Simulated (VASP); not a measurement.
# BaSrMgWO6 (F-43m) in VASP: a series of runs, part 2 of 2

VASP 6.6.1. The steps go on from the part before.

## 3. Relaxation of cell and atoms, PBEsol

Input file INCAR:

```
SYSTEM = BaSrMgWO6
ALGO     = Normal         ! electronic algorithm
EDIFF    = 1E-6           ! SCF threshold, eV
EDIFFG   = -0.002         ! ionic threshold
ENCUT    = 600            ! plane-wave cutoff, eV
GGA      = PS             ! functional
IBRION   = 2              ! ionic algorithm
ISIF     = 3              ! what is computed and relaxed
ISMEAR   = 0              ! smearing method
LASPH    = .TRUE.         ! aspherical terms in the spheres
LCHARG   = .FALSE.        ! write CHGCAR
LREAL    = .FALSE.        ! projectors in reciprocal space
LWAVE    = .FALSE.        ! write WAVECAR
NELM     = 100            ! most SCF steps
NSW      = 100            ! ionic steps
PREC     = Accurate       ! precision mode
SIGMA    = 0.02           ! smearing width, eV
```

Input file KPOINTS:

```
k-points
0
G
  6 6 6
  0 0 0
```

Input file POSCAR:

```
BaSrMgWO6
1.0
    0.0000000000      3.9929547831      3.9929547831
    3.9929547831      0.0000000000      3.9929547831
    3.9929547831      3.9929547831      0.0000000000
Ba Sr Mg W O
1 1 1 1 6
Direct
    0.2500000000      0.2500000000      0.2500000000
    0.7500000000      0.7500000000      0.7500000000
    0.5000000000      0.5000000000      0.5000000000
    0.0000000000      0.0000000000      0.0000000000
    0.2406149915      0.7593850085      0.2406149915
    0.2406149915      0.2406149915      0.7593850085
    0.7593850085      0.2406149915      0.2406149915
    0.7593850085      0.2406149915      0.7593850085
    0.7593850085      0.7593850085      0.2406149915
    0.2406149915      0.7593850085      0.7593850085
```

Potentials or basis: VASP PAW PBE potentials, release 64 (Ba_sv, Sr_sv, Mg, W_sv, O).

Started as:

```bash
$ cat potpaw_PBE.64/Ba_sv/POTCAR potpaw_PBE.64/Sr_sv/POTCAR potpaw_PBE.64/Mg/POTCAR potpaw_PBE.64/W_sv/POTCAR potpaw_PBE.64/O/POTCAR > POTCAR
$ mpirun -np 1 vasp_std > vasp.out
```

OUTCAR:

```text
SYSTEM = BaSrMgWO6
   EDIFF = 1E-6
   EDIFFG = -0.002
   ENCUT = 600
   GGA = PS
   IBRION = 2
   ISIF = 3
   ISMEAR = 0
   LASPH = .TRUE.
   LREAL = .FALSE.
   NELM = 100
   NSW = 100
   PREC = Accurate

 ion  position               nearest neighbor table
   1  0.250  0.250  0.250-   7 2.82   8 2.82   9 2.82   5 2.82   9 2.82  10 2.82   6 2.82   8 2.82
                            10 2.82   5 2.82   6 2.82   7 2.82   3 3.46   4 3.46   4 3.46   4 3.46
   2  0.750  0.750  0.750-   8 2.82   9 2.82  10 2.82   5 2.82   7 2.82   9 2.82   6 2.82   7 2.82
                             8 2.82   5 2.82   6 2.82  10 2.82   4 3.46   3 3.46   3 3.46   4 3.46
   3  0.500  0.500  0.500-   5 2.07   6 2.07   7 2.07   8 2.07   9 2.07  10 2.07   1 3.46   1 3.46
                             1 3.46   2 3.46   1 3.46   2 3.46   2 3.46   2 3.46
   4  0.000  0.000  0.000-   5 1.92   6 1.92   7 1.92   8 1.92   9 1.92  10 1.92   2 3.46   2 3.46
                             1 3.46   2 3.46   2 3.46   1 3.46   1 3.46   1 3.46
   5  0.241  0.759  0.241-   4 1.92   3 2.07   1 2.82   2 2.82   2 2.82   1 2.82
   6  0.241  0.241  0.759-   4 1.92   3 2.07   1 2.82   2 2.82   2 2.82   1 2.82
[... 206 lines left out ...]
  in kB       13.8781628     13.8781628     13.8781628      0.0000000     -0.0000000     -0.0000000
  external PRESSURE =      13.8781628 kB  Pullay stress =       0.0000000 kB
[... 163 lines left out ...]
--------------------------------------- Ionic step        5  -------------------------------------------

 number of electron      72.0000002 magnetization

 Free energy of the ion-electron system (eV)
  ---------------------------------------------------
  ext. energy  EPLUGINS =         0.00000000
  ---------------------------------------------------
  free energy    TOTEN  =       -78.79680779 eV

  energy without entropy =      -78.79680779  energy(sigma->0) =      -78.79680779

 E-fermi :   3.3505     XC(G=0): -11.2228

 val. band max:        3.1200915589   @ k =   0.0000   0.0000   0.0000
 cond. band min:       5.9589365704   @ k =   0.5000   0.5000   0.0000
 fundamental gap:      2.8388450115
 Fermi energy:         3.3504558639

 k-point     1 :       0.0000    0.0000    0.0000
  band No.  band energies     occupation
      1     -71.2285      2.00000
      2     -35.4711      2.00000
      3     -35.4711      2.00000
      4     -35.4711      2.00000
      5     -29.8172      2.00000
      6     -21.5747      2.00000
[... 762 lines left out ...]
  FREE ENERGIE OF THE ION-ELECTRON SYSTEM (eV)
  ---------------------------------------------------
  free  energy   TOTEN  =       -78.7968077935 eV

  energy  without entropy=      -78.7968077935  energy(sigma->0) =      -78.79680779

 reached required accuracy - stopping structural energy minimisation
```

Run time: 6.4 min. Hardware: 1 thread of Intel Xeon Platinum 8259CL at 2.50GHz (Skylake/Cascade Lake), shared host; peak memory 0.41 GiB.

What came out:

| Item | Value |
| --- | --- |
| Free energy | -78.7968 eV |
| Relaxed volume | 12.81 Å³/atom |
| Relaxed cell | a = 5.658 Å, b = 5.658 Å, c = 5.658 Å, α = 60.00°, β = 60.00°, γ = 60.00° |
| Space group after relaxing (to 0.1 Å) | F-43m (No. 216) |
| Energy gained by relaxing | 0.5 meV/atom |
| Ionic steps | 5 |
| Pressure after relaxing | 0.0 GPa |
| Band gap on the k mesh | 2.84 eV (least direct gap 2.93 eV) |

Step by step:
```csv
step,energy change (eV),largest force (eV/Å),pressure (GPa),volume (Å³)
1,0.0000,0.1980,1.39,127.32
2,0.0130,0.4067,-2.37,129.37
3,-0.0049,0.0173,0.06,128.02
4,-0.0049,0.0130,0.09,128.01
5,-0.0050,0.0015,0.02,128.10
```

Final structure:
```
CELL_PARAMETERS angstrom
0.00000 4.00106 4.00106
4.00106 0.00000 4.00106
4.00106 4.00106 0.00000
ATOMIC_POSITIONS crystal
Ba 0.25000 0.25000 0.25000
Sr 0.75000 0.75000 0.75000
Mg 0.50000 0.50000 0.50000
W 0.00000 0.00000 0.00000
O 0.24094 0.75906 0.24094
O 0.24094 0.24094 0.75906
O 0.75906 0.24094 0.24094
O 0.75906 0.24094 0.75906
O 0.75906 0.75906 0.24094
O 0.24094 0.75906 0.75906
```

Levels at points of the mesh, in eV from the valence-band top:
```tsv
k point	band 32	band 33	band 34	band 35	band 36	band 37	band 38	band 39	band 40	band 41
(0.00, 0.00, 0.00)	-0.41	-0.41	0.00	0.00	0.00	3.04	3.04	3.04	5.03	5.03
(0.50, 0.00, 0.00)	-0.75	-0.75	-0.59	-0.59	-0.43	3.37	3.47	3.47	7.09	7.09
(0.50, 0.50, 0.00)	-1.11	-1.11	-0.84	-0.84	-0.09	2.84	4.06	4.06	6.68	6.93
```

Caveat: the PAW data sets were made with another functional, which shifts forces and pressure a little; spin-orbit coupling is left out, which moves the levels of the heavy elements. A k mesh can miss the band edges.

## 4. Single point, PBEsol

This run uses another cell than the first one, of 13.46 Å³/atom.

Input file INCAR:

```
SYSTEM = BaSrMgWO6
PREC = Accurate
ENCUT = 520
EDIFF = 1E-6
ISMEAR = 0
SIGMA = 0.1
LREAL = .FALSE.
LASPH = .TRUE.
NELM = 100
ALGO = Normal
ISIF = 2
LWAVE = .FALSE.
LCHARG = .FALSE.
GGA = PS
NBANDS = 47
```

Input file KPOINTS:

```
Automatic mesh
0
G
  4 4 4
  0 0 0
```

Input file POSCAR:

```
BaSrMgWO6
1.0
    0.0000000000      4.0680120000      4.0680120000
    4.0680120000      0.0000000000      4.0680120000
    4.0680120000      4.0680120000      0.0000000000
Ba Sr Mg W O
1 1 1 1 6
Direct
    0.2500000000      0.2500000000      0.2500000000
    0.7500000000      0.7500000000      0.7500000000
    0.5000000000      0.5000000000      0.5000000000
    0.0000000000      0.0000000000      0.0000000000
    0.2408480000      0.7591520000      0.2408480000
    0.2408480000      0.2408480000      0.7591520000
    0.7591520000      0.2408480000      0.2408480000
    0.7591520000      0.2408480000      0.7591520000
    0.7591520000      0.7591520000      0.2408480000
    0.2408480000      0.7591520000      0.7591520000
```

Started as:

```bash
$ cat potpaw_PBE.64/Ba_sv/POTCAR potpaw_PBE.64/Sr_sv/POTCAR potpaw_PBE.64/Mg/POTCAR potpaw_PBE.64/W_sv/POTCAR potpaw_PBE.64/O/POTCAR > POTCAR
$ mpirun -np 1 vasp_std > vasp.out
```

Run time: 81 s. Hardware: 1 thread of Intel Xeon Platinum 8259CL at 2.50GHz (Skylake/Cascade Lake), shared host; peak memory 0.34 GiB.

The run converged. Its results:

| Item | Value |
| --- | --- |
| Free energy | -78.6322 eV |
| Pressure | -7.6 GPa |
| Largest force | 0.629 eV/Å |
| Band gap on the k mesh | 2.67 eV (least direct gap 2.75 eV) |

Forces in eV/Å, atoms in the order of the input:
```
Ba   0.000  0.000  0.000
Sr   0.000  0.000  0.000
Mg   0.000  0.000  0.000
W    0.000  0.000  0.000
O    0.000 -0.629  0.000
O    0.000  0.000 -0.629
O   -0.629  0.000  0.000
O    0.000  0.629  0.000
O    0.000  0.000  0.629
O    0.629  0.000  0.000
```

Levels at points of the mesh, in eV from the valence-band top:
| k point | band 33 | band 34 | band 35 | band 36 | band 37 | band 38 | band 39 | band 40 |
| --- | --- | --- | --- | --- | --- | --- | --- | --- |
| (0.00, 0.00, 0.00) | -0.43 | 0.00 | 0.00 | 0.00 | 2.85 | 2.85 | 2.85 | 4.97 |
| (0.50, 0.00, 0.00) | -0.73 | -0.58 | -0.58 | -0.40 | 3.13 | 3.25 | 3.25 | 6.89 |
| (0.50, 0.50, 0.00) | -1.09 | -0.82 | -0.82 | -0.08 | 2.67 | 3.78 | 3.78 | 6.19 |

Caveat: the cell stands under tension; the PAW data sets were made with another functional, which shifts forces and pressure a little; spin-orbit coupling is left out, which moves the levels of the heavy elements. A k mesh can miss the band edges.

## 5. Summary

| task | cell | k mesh | cutoff (eV) | smearing | gap on the mesh (eV) | pressure (GPa) | largest force (eV/Å) |
| --- | --- | --- | --- | --- | --- | --- | --- |
| single point | a = 5.646 Å, angles 60.0°, 10 atoms, atomic positions A | 6 × 6 × 6 | 520 | gaussian 0.02 eV | 2.88 | 1.6 | 0.19 |
| relaxation of cell and atoms | relaxed from a = 5.647 Å, angles 60.0°, 10 atoms, atomic positions A | 6 × 6 × 6 | 600 | gaussian 0.02 eV | 2.84 | 0.0 | - |
| single point | a = 5.753 Å, angles 60.0°, 10 atoms, atomic positions B | 4 × 4 × 4 | 520 | gaussian 0.1 eV | 2.67 | -7.6 | 0.63 |

Alike in all rows: level PBEsol; potentials or basis VASP PAW PBE potentials, release 64 (Ba_sv, Sr_sv, Mg, W_sv, O); no spin polarisation.

Caveats: the PAW data sets were made with another functional, which shifts forces and pressure a little; spin-orbit coupling is left out, which moves the levels of the heavy elements; the cell stands under tension (at least some runs).

Absolute energies hang on the potentials; compare differences alone.
